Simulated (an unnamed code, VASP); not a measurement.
# Si11C205 (amorphous film on crystalline C with 5 % Si on C sites, (100)) in two plane-wave programs

Wanted: the spread between two codes on one cell, functional and k mesh. The cell is taken from a series of runs on this material, whose earlier steps may have relaxed, scaled, displaced or heated it; both programs get it as it stands.

Main program and level: unnamed code; plane waves, with VASP 6.6.1 beside it; PBE.

## Step 1: The starting structure

The cell holds 216 atoms: 205 C and 11 Si. Its edges and angles: a = 10.698 Å, b = 10.698 Å, c = 22.983 Å, α = 90.0°, β = 90.0°, γ = 90.0°. It derives from C (diamond C). As first built, before any earlier steps moved the atoms or strained the cell (in the runner's words): A 3 x 3 x 3 block of diamond C (a = 3.566 A), 5 % of C replaced at random by Si with its (100) planes normal to z; the lower 33 % held fixed, the rest melted at 8000 K for 10 ps and cooled to 500 K at 100 K/ps with the Tersoff potential (Tersoff, Phys. Rev. B 39, 5566 (1989)); then all atoms free for 10 ps at 500 K, under. Minimised at fixed cell. . Vacuum lies along c.

## Step 2: unnamed code: single point, PBE

The unnamed code runs on its default PAW (the set named soft_2) files.

A single point takes one fixed geometry, so differences don't come from the geometry; what else differs is listed under the comparison.

Input file input.yaml:

```yaml
crystal:
  lattice:
    - [10.698, 0.0, 0.0]
    - [0.0, 10.698, 0.0]
    - [0.0, 0.0, 22.98329]
  atoms:
    - { symbol: C, position: [0.01475, 0.14431, 0.94453] }
    - { symbol: C, position: [0.07767, 0.26895, 0.96724] }
    - { symbol: C, position: [0.99068, 0.36143, 0.00221] }
    - { symbol: C, position: [0.07367, 0.44004, 0.04466] }
    - { symbol: C, position: [0.17348, 0.19142, 0.00652] }
    - { symbol: C, position: [0.24588, 0.27144, 0.04699] }
    - { symbol: C, position: [0.16865, 0.33338, 0.93158] }
    - { symbol: C, position: [0.23691, 0.43724, 0.96285] }
    - { symbol: C, position: [0.95766, 0.56333, 0.9355] }
    - { symbol: C, position: [0.07158, 0.61105, 0.96681] }
    - { symbol: C, position: [0.99705, 0.69095, 0.01118] }
    - { symbol: C, position: [0.081, 0.77739, 0.04408] }
    - { symbol: C, position: [0.15439, 0.52277, 0.00401] }
    - { symbol: C, position: [0.23835, 0.60291, 0.04409] }
    - { symbol: C, position: [0.13035, 0.71986, 0.9351] }
    - { symbol: C, position: [0.24525, 0.76997, 0.9654] }
    - { symbol: C, position: [0.04, 0.81484, 0.93596] }
    - { symbol: C, position: [0.09352, 0.92824, 0.96122] }
    - { symbol: C, position: [0.02108, 0.02646, 0.9942] }
    - { symbol: C, position: [0.0871, 0.10669, 0.04014] }
    - { symbol: C, position: [0.17338, 0.85869, 0.00502] }
    - { symbol: C, position: [0.2501, 0.93853, 0.04438] }
    - { symbol: Si, position: [0.14682, 0.05365, 0.90182] }
    - { symbol: C, position: [0.25291, 0.10802, 0.96741] }
    - { symbol: C, position: [0.36218, 0.15647, 0.93736] }
    - { symbol: C, position: [0.41049, 0.27211, 0.96601] }
    - { symbol: C, position: [0.32751, 0.3548, 0.00523] }
    - { symbol: C, position: [0.41077, 0.44218, 0.04336] }
    - { symbol: C, position: [0.49038, 0.19544, 0.00883] }
    - { symbol: C, position: [0.57307, 0.27965, 0.04319] }
[... 180 atom lines left out ...]
    - { symbol: C, position: [0.43881, 0.92765, 0.11587] }
    - { symbol: C, position: [0.74486, 0.28825, 0.17753] }
    - { symbol: C, position: [0.22024, 0.37236, 0.40615] }
    - { symbol: C, position: [0.3065, 0.89635, 0.19611] }
    - { symbol: C, position: [0.20383, 0.47007, 0.30071] }
    - { symbol: C, position: [0.99606, 0.92043, 0.42997] }
kpoints:
  mp_grid: { grid: [1, 1, 1] }
hamiltonian:
  xc: pbe
scf:
  occupations: { method: fermi_dirac, width: 0.05 }
output:
  forces: true
  populations: true
  dos:
    method: { smearing: { sigma: 0.08 } }
    de: 0.1
    projected:
      site_lists:
        C: [C]
        Si: [Si]
        crystal: [0, 1, 2, 3, 4, 5, 6, 7, 8, 9, 10, 11, 12, 13, 14, 15, 16, 17, 18, 19, 20, 21, 22, 23, 24, 25, 26, 27, 28, 29, 30, 31, 32, 33, 34, 35, 36, 37, 38, 39, 40, 41, 42, 43, 44, 45, 46, 47, 48, 49, 50, 51, 52, 53, 54, 55, 56, 57, 58, 59, 60, 61, 62, 63, 64, 65, 66, 67, 68, 69, 70, 71]
  eigenvalues: true
  write_density: true
  write_potential: true
  volumetric_format: npy
```

Launch:

```bash
> dft run input.yaml --threads 4 --pin off --max-ram 8192MiB --backend cpu --events-out ev --progress --plain --runs-dir out
```

Numbers of over 12 decimals in the logs are rounded to 6 here.

The log of the run:

```text
Engine: dft, x86_64-unknown-linux-gnu
Pseudopotentials: kind: paw
Pseudopotential: C, paw, valence charge 4, recommended cutoff 420 eV (normal), C.paw
Pseudopotential: Si, paw, valence charge 4, recommended cutoff 420 eV (normal), Si.paw
Functional definition: PBE
  parameter kappa = 0.804
  parameter beta = 0.066725
  exchange = pbe_x(kappa = kappa, mu = beta*pi^2/3)
  correlation = pbe_c(beta = beta)
Crystal: 216 atoms, lattice volume = 2630.373 Å³
Basis set: ecut = 420 eV, 51353 PW (Γ), exchange–correlation on 144×144×320 points (8 copies of the dense FFT grid, shifted against one another)
Bands: 648, of which v1, the nominal top of the filled ones, is band 432 counted from 1 (431 counted from 0)
Symmetry: 1 space group operations
Space group: P1 (ITA 1), of the structure as read, at distance tolerance 1.4e-4 Å
k-points: 1
Non-local potential: C, projectors of the file, l = 0: 2, l = 1: 2, l = 2: 1
Non-local potential: Si, projectors of the file, l = 0: 2, l = 1: 2, l = 2: 2
PAW form: soft (Blöchl's): semilocal exchange-correlation on the pseudo side does not see the compensation charge
PAW one-centre angular grid: C, 110 points (default); XC on 64 Gauss nodes
PAW one-centre angular grid: Si, 110 points (default); XC on 64 Gauss nodes
Initial density: superposition of atomic densities (neutral atoms: chi_scale 0, normalization atom), corrected by the library's trained network
Initial wavefunctions: pseudopotential atomic-orbital guess
Functional: x = pbe(κ = 0.804, μ = 0.219515), c = pbe(β = 0.066725)
SCF iter   1: F=—  HF=-58287.392079 eV  |F-HF|=—  |Δ(HF+E_count)|=         —  Δρ=1.50e-2  dr2=2.34e1  ethr=1.77e-3  ⟨swp⟩=8.0  Hψ=3702  notcnv=0  defer=161
preconditioner: auto → LDOS  [insulator: Δε(μ)=0.134 eV  Ē_g=14.362 eV  σ=0.050 eV  W_gap=0.58  n_scr=508 (ndim 8)  ℏωp=21.3 eV  f_vac=0.365  D(μ)=17.58/eV (n_scr^D=56)  ε∞_Penn≈3.2  β→1.0]
SCF iter   2: F=—  HF=-58286.711382 eV  |F-HF|=—  |Δ(HF+E_count)|=   6.81e-1  Δρ=1.62e-2  dr2=2.20e1  ethr=1.77e-3  ⟨swp⟩=3.0  Hψ=951  notcnv=0  defer=191
SCF iter   3: F=—  HF=-58285.127190 eV  |F-HF|=—  |Δ(HF+E_count)|=    1.58e0  Δρ=3.64e-3  dr2=7.46e-1  ethr=1.77e-3  ⟨swp⟩=3.0  Hψ=1295  notcnv=0  defer=188
SCF iter   4: F=—  HF=-58285.079356 eV  |F-HF|=—  |Δ(HF+E_count)|=   4.78e-2  Δρ=1.79e-3  dr2=2.26e-1  ethr=8.64e-5  ⟨swp⟩=2.0  Hψ=685  notcnv=0  defer=188
SCF iter   5: F=—  HF=-58285.065114 eV  |F-HF|=—  |Δ(HF+E_count)|=   1.42e-2  Δρ=9.44e-4  dr2=3.96e-2  ethr=2.62e-5  ⟨swp⟩=2.0  Hψ=756  notcnv=0  defer=188
SCF iter   6: F=—  HF=-58285.063848 eV  |F-HF|=—  |Δ(HF+E_count)|=   1.27e-3  Δρ=6.93e-4  dr2=2.27e-2  ethr=4.59e-6  ⟨swp⟩=2.0  Hψ=881  notcnv=0  defer=188
SCF iter   7: F=—  HF=-58285.062010 eV  |F-HF|=—  |Δ(HF+E_count)|=   1.84e-3  Δρ=3.76e-4  dr2=7.12e-3  ethr=2.63e-6  ⟨swp⟩=3.0  Hψ=836  notcnv=0  defer=188
SCF iter   8: F=—  HF=-58285.061718 eV  |F-HF|=—  |Δ(HF+E_count)|=   2.92e-4  Δρ=2.00e-4  dr2=1.77e-3  ethr=8.24e-7  ⟨swp⟩=3.0  Hψ=630  notcnv=0  defer=188
SCF iter   9: F=—  HF=-58285.061763 eV  |F-HF|=—  |Δ(HF+E_count)|=   4.46e-5  Δρ=1.04e-4  dr2=4.47e-4  ethr=2.04e-7  ⟨swp⟩=2.0  Hψ=657  notcnv=0  defer=188
SCF iter  10: F=—  HF=-58285.061789 eV  |F-HF|=—  |Δ(HF+E_count)|=   2.56e-5  Δρ=4.98e-5  dr2=1.10e-4  ethr=5.17e-8  ⟨swp⟩=2.0  Hψ=893  notcnv=0  defer=188
SCF iter  11: F=—  HF=-58285.061781 eV  |F-HF|=—  |Δ(HF+E_count)|=   8.02e-6  Δρ=2.18e-5  dr2=2.12e-5  ethr=1.27e-8  ⟨swp⟩=2.0  Hψ=656  notcnv=0  defer=188
SCF iter  12: F=—  HF=-58285.063739 eV  |F-HF|=—  |Δ(HF+E_count)|=   1.96e-3  Δρ=8.80e-6  dr2=3.04e-6  ethr=2.46e-9  ⟨swp⟩=2.0  Hψ=845  notcnv=0  defer=188
SCF iter  13: F=—  HF=-58285.063741 eV  |F-HF|=—  |Δ(HF+E_count)|=   1.76e-6  Δρ=4.33e-6  dr2=6.80e-7  ethr=3.52e-10  ⟨swp⟩=2.0  Hψ=805  notcnv=0  defer=188
SCF iter  14: F=—  HF=-58285.063741 eV  |F-HF|=—  |Δ(HF+E_count)|=   3.05e-7  Δρ=2.29e-6  dr2=2.47e-7  ethr=7.88e-11  ⟨swp⟩=3.0  Hψ=831  notcnv=0  defer=188
SCF iter  15: F=-58285.063741 eV  HF=-58285.063741 eV  |F-HF|=4.16e-8  |Δ(HF+E_count)|=   3.90e-8  Δρ=1.14e-6  dr2=6.82e-8  ethr=1.16e-11  ⟨swp⟩=34.0  Hψ=7566  notcnv=0
SCF 1 converged in 15 iterations: F = -58285.063741 eV  dr2 = 6.82e-8
  greatest PAW one-centre occupation: 0.695 electrons in one spin orbital (limit 2), on the C atom at site 6 (counted from 0), in its partial waves of l = 0
[...]
--- Löwdin populations: 216 sites ---
  site symbol       q [e]
     0      C      4.1578
     1      C      3.9727
     2      C      3.9820
     3      C      3.9807
     4      C      3.9330
     5      C      3.9864
     6      C      4.0505
     7      C      3.9761
     8      C      3.9886
     9      C      3.9615
    10      C      3.9375
    11      C      3.9829
    12      C      3.9832
    13      C      3.9851
    14      C      4.0170
    15      C      3.9632
    16      C      3.9278
    17      C      4.1750
    18      C      3.9580
    19      C      3.9606
    20      C      3.9537
    21      C      3.9830
    22     Si      3.4972
    23      C      4.1946
[...]
208      C      3.9717
   209      C      3.9702
   210      C      3.9782
   211      C      3.9501
   212      C      3.9406
   213      C      3.9500
   214      C      4.1537
   215      C      3.9695
  spilling = 0.006643 (of n_electrons = 864.000000)
```

The job ended after 69 s (4 threads of Intel Xeon Platinum 8488C (Sapphire Rapids), shared host; peak memory 4.1 GiB).

In the SCF lines HF is the Harris–Foulkes energy and dr2 the Hartree energy of the density residual, in eV; the loop may stop once dr2 is under the threshold and the program's other checks hold. Hψ counts applications of the Hamiltonian.

## Step 3: VASP: single point, PBE

The same cell, functional, mesh and smearing now go to VASP, with its own data sets.

Lines of VASP's logs that name or quote its potential files are left out.

Input file INCAR:

```
SYSTEM = Si11C205
PREC = Accurate
ENCUT = 520
EDIFF = 1E-06
NELM = 120
ISMEAR = -1
SIGMA = 0.05
LREAL = Auto
ALGO = Normal
GGA = PE
NBANDS = 583
LORBIT = 11
LWAVE = .FALSE.
LCHARG = .FALSE.
ISIF = 2
LASPH = .TRUE.
GGA_COMPAT = .FALSE.
EFERMI = MIDGAP
```

Input file POSCAR:

```
Si11C205
1.0
   10.6980000000      0.0000000000      0.0000000000
    0.0000000000     10.6980000000      0.0000000000
    0.0000000000      0.0000000000     22.9832900000
C Si
205 11
Direct
    0.0147500000      0.1443100000      0.9445300000
    0.0776700000      0.2689500000      0.9672400000
    0.9906800000      0.3614300000      0.0022100000
    0.0736700000      0.4400400000      0.0446600000
    0.1734800000      0.1914200000      0.0065200000
    0.2458800000      0.2714400000      0.0469900000
    0.1686500000      0.3333800000      0.9315800000
    0.2369100000      0.4372400000      0.9628500000
    0.9576600000      0.5633300000      0.9355000000
    0.0715800000      0.6110500000      0.9668100000
    0.9970500000      0.6909500000      0.0111800000
    0.0810000000      0.7773900000      0.0440800000
    0.1543900000      0.5227700000      0.0040100000
    0.2383500000      0.6029100000      0.0440900000
    0.1303500000      0.7198600000      0.9351000000
    0.2452500000      0.7699700000      0.9654000000
    0.0400000000      0.8148400000      0.9359600000
    0.0935200000      0.9282400000      0.9612200000
    0.0210800000      0.0264600000      0.9942000000
    0.0871000000      0.1066900000      0.0401400000
    0.1733800000      0.8586900000      0.0050200000
    0.2501000000      0.9385300000      0.0443800000
    0.2529100000      0.1080200000      0.9674100000
    0.3621800000      0.1564700000      0.9373600000
    0.4104900000      0.2721100000      0.9660100000
    0.3275100000      0.3548000000      0.0052300000
    0.4107700000      0.4421800000      0.0433600000
    0.4903800000      0.1954400000      0.0088300000
    0.5730700000      0.2796500000      0.0431900000
    0.5179600000      0.3323200000      0.9360400000
[... 180 atom lines left out ...]
    0.1245800000      0.1377200000      0.1738100000
    0.0619200000      0.5918100000      0.3153600000
    0.8371300000      0.1083700000      0.4201700000
    0.7492800000      0.9956500000      0.1257900000
    0.1985900000      0.5393600000      0.1762300000
    0.6422000000      0.7134500000      0.1757700000
```

Input file KPOINTS:

```
Automatic mesh
0
Gamma
1 1 1
0 0 0
```

The projector-augmented-wave data sets are C and Si (PBE family, release 64).

Launch:

```bash
> export OMP_NUM_THREADS=3
> mpirun -np 1 vasp_gam
```

The log of the run:

```text
[banner, memory and clock lines left out]
running    1 mpi-ranks, on    1 nodes
[...]
Offloading initialized ...    1 GPUs detected
[...]
LDA part: xc-table for (Slater+PW92), standard interpolation
 POSCAR, INCAR and KPOINTS ok, starting setup
[...]
entering main loop
       N       E                     dE             d eps       ncg     rms          rms(c)
DAV:   1     0.666636041244E+04    0.66664E+04   -0.48054E+05  1166   0.142E+03
DAV:   2    -0.118251895123E+04   -0.78489E+04   -0.74348E+04  1477   0.338E+02
DAV:   3    -0.186872520738E+04   -0.68621E+03   -0.66942E+03  1460   0.977E+01
DAV:   4    -0.189479526258E+04   -0.26070E+02   -0.25897E+02  1508   0.202E+01
[...]
DAV:  33    -0.179936922111E+04   -0.25441E-05   -0.14570E-07   924   0.303E-04    0.246E-04
DAV:  34    -0.179936922349E+04   -0.23839E-05   -0.18410E-07   924   0.276E-04    0.128E-04
DAV:  35    -0.179936922442E+04   -0.92867E-06   -0.91897E-08   924   0.201E-04
   1 F= -.17993692E+04 E0= -.17992736E+04  d E =-.191259E+00
```

Hardware: 1 × NVIDIA H100 80GB HBM3 (shared with other runs) with 1 MPI rank × 3 threads of AMD EPYC 7R13 (Zen 3), shared host.

From OUTCAR (step 3):

```text
  FREE ENERGIE OF THE ION-ELECTRON SYSTEM (eV)
  ---------------------------------------------------
  free  energy   TOTEN  =     -1799.3692244183 eV

  energy  without entropy=    -1799.1779658336  energy(sigma->0) =    -1799.27359513
```

## Step 4: Side by side

Known differences besides the potentials themselves: the cutoff is 420 eV in the unnamed code and 520 eV in VASP (PREC = Accurate, projectors in real space). Total energies have different zeros and are not compared.

The two programs side by side:

| quantity | unnamed code | VASP | difference |
| --- | --- | --- | --- |
| gap on the k mesh (eV) | 0.144 | 0.145 | -0.001 |

The largest component of a force difference here is 48 meV/Å. A gap on the mesh is an upper bound, since the band edges may lie between its points. Where the cell holds vacuum, a pressure given here is an average over it and none of the material.

## Step 5: Outcome

| Item | Value |
| --- | --- |
| r.m.s. force difference (single point, PBE) | 17 meV/Å |

**Reading.** The r.m.s. force difference is 17 meV/Å (single point, PBE), beyond the 12 meV/Å picked in this series as the mark of a large difference. What causes the difference of the single point, PBE pair stays open here. How closely two codes agree says nothing of how well the functional describes the real material.

[Lines on the potential files, build, host, timing and source positions are cut from VASP's logs without a mark.]

[Logs are printed without paths, hosts, clocks, repeated set-up lines and the standing remarks that a program may print on its own settings, such as how far it seeks lower states.]

[Hosts, paths, dates, database ids (printed as entryN), source tags and the programs' standing remarks are cut or masked in the printed files.]

[VASP runs that did not converge can be left out without a line of their own.]
